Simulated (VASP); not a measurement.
# MgO (P1) in VASP: a series of runs, part 2 of 2

VASP 6.6.1. Earlier steps stand in the parts before.

## (4) Single point, PBE

Input file INCAR:

```
PREC = Accurate
ENCUT = 520
EDIFF = 1E-7
ISMEAR = -1
SIGMA = 0.05
LREAL = Auto
LASPH = T
NELM = 100
ALGO = Normal
ISIF = 2
LWAVE = F
LCHARG = F
GGA = PE
NBANDS = 46
```

Input file KPOINTS:

```
regular mesh
0
Gamma
  2 2 2
```

Input file POSCAR:

```
MgO
1.0
    0.0000000000      3.9370000000      3.9370000000
    3.9370000000      0.0000000000      3.9370000000
    3.9370000000      3.9370000000      0.0000000000
Mg O
8 8
Direct
    0.0094488189     -0.0153162306      0.0007620015
   -0.0094107188      0.0052705105      0.5164973330
    0.0137287275      0.4896494793     -0.0309499619
   -0.0150368301      0.5129032258      0.5010160020
    0.5059436119      0.0180594361     -0.0002540005
    0.4890271781      0.0013462027      0.4849123698
    0.5240919482      0.5147955296     -0.0223393447
    0.5138430277      0.4758445517      0.4763779528
    0.2365379731      0.2284607569      0.2910972822
    0.2802641605      0.2007620015      0.7570739141
    0.2511049022      0.7629159258      0.2856489713
    0.2460883922      0.7322453645      0.7460375921
    0.7287147574      0.2491363983      0.2554356109
    0.7377063754      0.2921386843      0.7442087884
    0.7227965456      0.7817754636      0.2654178308
    0.7486918974      0.7487172974      0.7674371349
```

On the command line:

```console
$ cat potpaw_PBE.64/Mg/POTCAR potpaw_PBE.64/O/POTCAR > POTCAR
$ mpirun -np 1 vasp_std > vasp.out
```

It took 98 s on 1 thread of Intel Xeon Platinum 8259CL at 2.50GHz (Skylake/Cascade Lake), shared host; peak memory 0.26 GiB.

Results (log left out):

- Free energy: -87.0291 eV
- Pressure: 65.8 GPa
- Largest force: 5.534 eV/Å
- Band gap on the k mesh: 6.39 eV, direct

Forces in eV/Å, atoms in the order of the input:
```
Mg   0.556  0.469 -0.040
Mg  -0.056 -0.867 -0.606
Mg   1.256  2.562 -0.885
Mg  -0.869  0.308  1.824
Mg   0.103  0.423 -1.072
Mg   2.396  2.815 -0.587
Mg   2.660 -1.095 -3.102
Mg   3.861  0.998  0.637
O    0.297 -4.601  2.718
O    2.406 -1.967  0.471
O   -3.086 -3.201 -1.289
O    1.539  1.759  0.363
O   -2.608  1.138  1.955
O   -2.938  1.089 -2.217
O   -5.389  1.228  0.269
O   -0.128 -1.059  1.561
```

Stress tensor (GPa, compression positive):
```
70.51 -0.61 -0.78
-0.61 65.29  1.07
-0.78  1.07 61.74
```

Levels at points of the mesh, in eV from the valence-band top:
| k point | band 30 | band 31 | band 32 | band 33 | band 34 | band 35 |
| --- | --- | --- | --- | --- | --- | --- |
| (0.00, 0.00, 0.00) | -0.18 | -0.09 | 0.00 | 6.39 | 8.51 | 8.69 |
| (0.50, 0.00, 0.00) | -0.79 | -0.33 | -0.21 | 8.26 | 8.55 | 9.90 |
| (0.00, 0.50, 0.00) | -0.70 | -0.45 | -0.24 | 8.36 | 8.63 | 9.99 |
| (0.00, 0.00, 0.50) | -0.70 | -0.51 | -0.26 | 8.33 | 8.52 | 9.97 |
| (0.50, 0.50, 0.50) | -0.57 | -0.51 | -0.41 | 8.41 | 8.52 | 9.83 |
| (0.50, 0.50, 0.00) | -0.85 | -0.81 | -0.45 | 9.09 | 9.50 | 10.04 |
| (0.00, 0.50, 0.50) | -0.85 | -0.63 | -0.59 | 9.12 | 9.67 | 10.24 |
| (0.50, 0.00, 0.50) | -0.94 | -0.69 | -0.50 | 9.17 | 9.53 | 10.16 |

Caveat: the k mesh is coarse (spacing up to 0.69 Å⁻¹), so the values aren't converged; the pressure on the cell as given is tens of GPa; forces of over 1 eV/Å show positions far from the minimum, so gaps and moduli don't describe the material at rest. PBE gaps usually lie below the measured ones, often by a third to a half.

## (5) Molecular dynamics, PBE

Input file INCAR:

```
SYSTEM = MgO
ALGO = Fast
EDIFF = 1E-5
ENCUT = 520
GGA = PE
IBRION = 0
ISIF = 2
ISMEAR = -1
ISYM = 0
LASPH = .TRUE.
LCHARG = .FALSE.
LREAL = Auto
LWAVE = .FALSE.
MDALGO = 2
NBANDS = 46
NELM = 100
NELMIN = 4
NSW = 40
POTIM = 1.5
PREC = Accurate
RANDOM_SEED = 474748 0 0
SIGMA = 0.05
SMASS = 0
TEBEG = 1920.0
TEEND = 1920.0
```

Input file KPOINTS:

```
k-points
0
G
  2 2 2
  0 0 0
```

Input file POSCAR:

```
MgO
1.0
    0.0000000000      3.9370000000      3.9370000000
    3.9370000000      0.0000000000      3.9370000000
    3.9370000000      3.9370000000      0.0000000000
Mg O
8 8
Direct
   -0.0028539300     -0.0146291300      0.0142511900
   -0.0000546100      0.0221828000      0.5010489900
   -0.0014124500      0.5050201000     -0.0085513000
    0.0002797600      0.5102733500      0.5091629500
    0.4941749600      0.0078343300     -0.0043633900
    0.4929435700     -0.0034890300      0.4890401700
    0.4918929700      0.5117402100      0.0028197600
    0.5122099500      0.4876824000      0.5053190200
    0.2537223800      0.2593499100      0.2294029600
    0.2508801900      0.2541856100      0.7387147900
    0.2579771000      0.7377237300      0.2717193900
    0.2619726700      0.7561979000      0.7414609500
    0.7475942500      0.2315752600      0.2549844900
    0.7561403000      0.2353213000      0.7581517600
    0.7413562800      0.7352773300      0.2494086000
    0.7498320700      0.7499365200      0.7428987800
```

On the command line:

```console
$ cat potpaw_PBE.64/Mg/POTCAR potpaw_PBE.64/O/POTCAR > POTCAR
$ mpirun -np 1 vasp_std > vasp.out
```

It took 26 min on 1 thread of Intel Xeon Platinum 8259CL at 2.50GHz (Skylake/Cascade Lake), shared host; peak memory 0.33 GiB.

The path:
```tsv
step	potential energy change (eV)	largest force (eV/Å)	pressure (GPa)	volume (Å³)	temperature (K)
1	0.0000	2.2230	57.59	122.05	1930
2	-0.0062	2.1001	57.51	122.05	1923
3	0.1228	2.4499	57.78	122.05	1856
4	0.3754	2.7870	58.41	122.05	1728
5	0.7280	3.3056	59.37	122.05	1552
6	1.1474	3.8733	60.55	122.05	1348
7	1.5943	4.3202	61.79	122.05	1136
8	2.0265	4.6055	62.97	122.05	940
9	2.4039	4.6902	63.97	122.05	778
10	2.6925	4.6035	64.74	122.05	667
11	2.8677	4.8164	65.11	122.05	621
12	2.9185	4.9150	65.19	122.05	648
13	2.8495	5.0364	64.96	122.05	754
14	2.6832	5.0070	64.36	122.05	936
15	2.4589	4.8135	63.70	122.05	1187
16	2.2288	4.4580	63.08	122.05	1488
17	2.0522	3.9561	62.69	122.05	1813
18	1.9877	3.6003	62.66	122.05	2129
19	2.0842	3.9113	63.15	122.05	2399
20	2.3681	4.8534	64.20	122.05	2590
21	2.8259	6.9472	65.71	122.05	2691
22	3.3892	8.8495	67.46	122.05	2719
23	3.9423	10.1520	69.07	122.05	2725
24	4.3689	10.5189	70.24	122.05	2768
25	4.6151	9.9449	70.84	122.05	2876
26	4.7087	8.8099	70.88	122.05	3035
27	4.7180	7.6039	70.63	122.05	3204
28	4.7060	6.6049	70.27	122.05	3339
29	4.7130	6.1407	69.95	122.05	3406
30	4.7572	6.0025	69.75	122.05	3389
31	4.8376	5.7041	69.72	122.05	3290
32	4.9349	5.5051	69.83	122.05	3128
33	5.0229	5.6315	70.04	122.05	2928
34	5.0850	5.6011	70.27	122.05	2714
35	5.1263	5.3953	70.53	122.05	2497
36	5.1697	5.0388	70.83	122.05	2277
37	5.2346	5.7380	71.21	122.05	2054
38	5.3138	6.4266	71.59	122.05	1840
39	5.3648	6.9931	71.86	122.05	1661
40	5.3282	7.3045	71.81	122.05	1544
```

Caveat: the k mesh is coarse (spacing up to 0.69 Å⁻¹), so the values aren't converged.
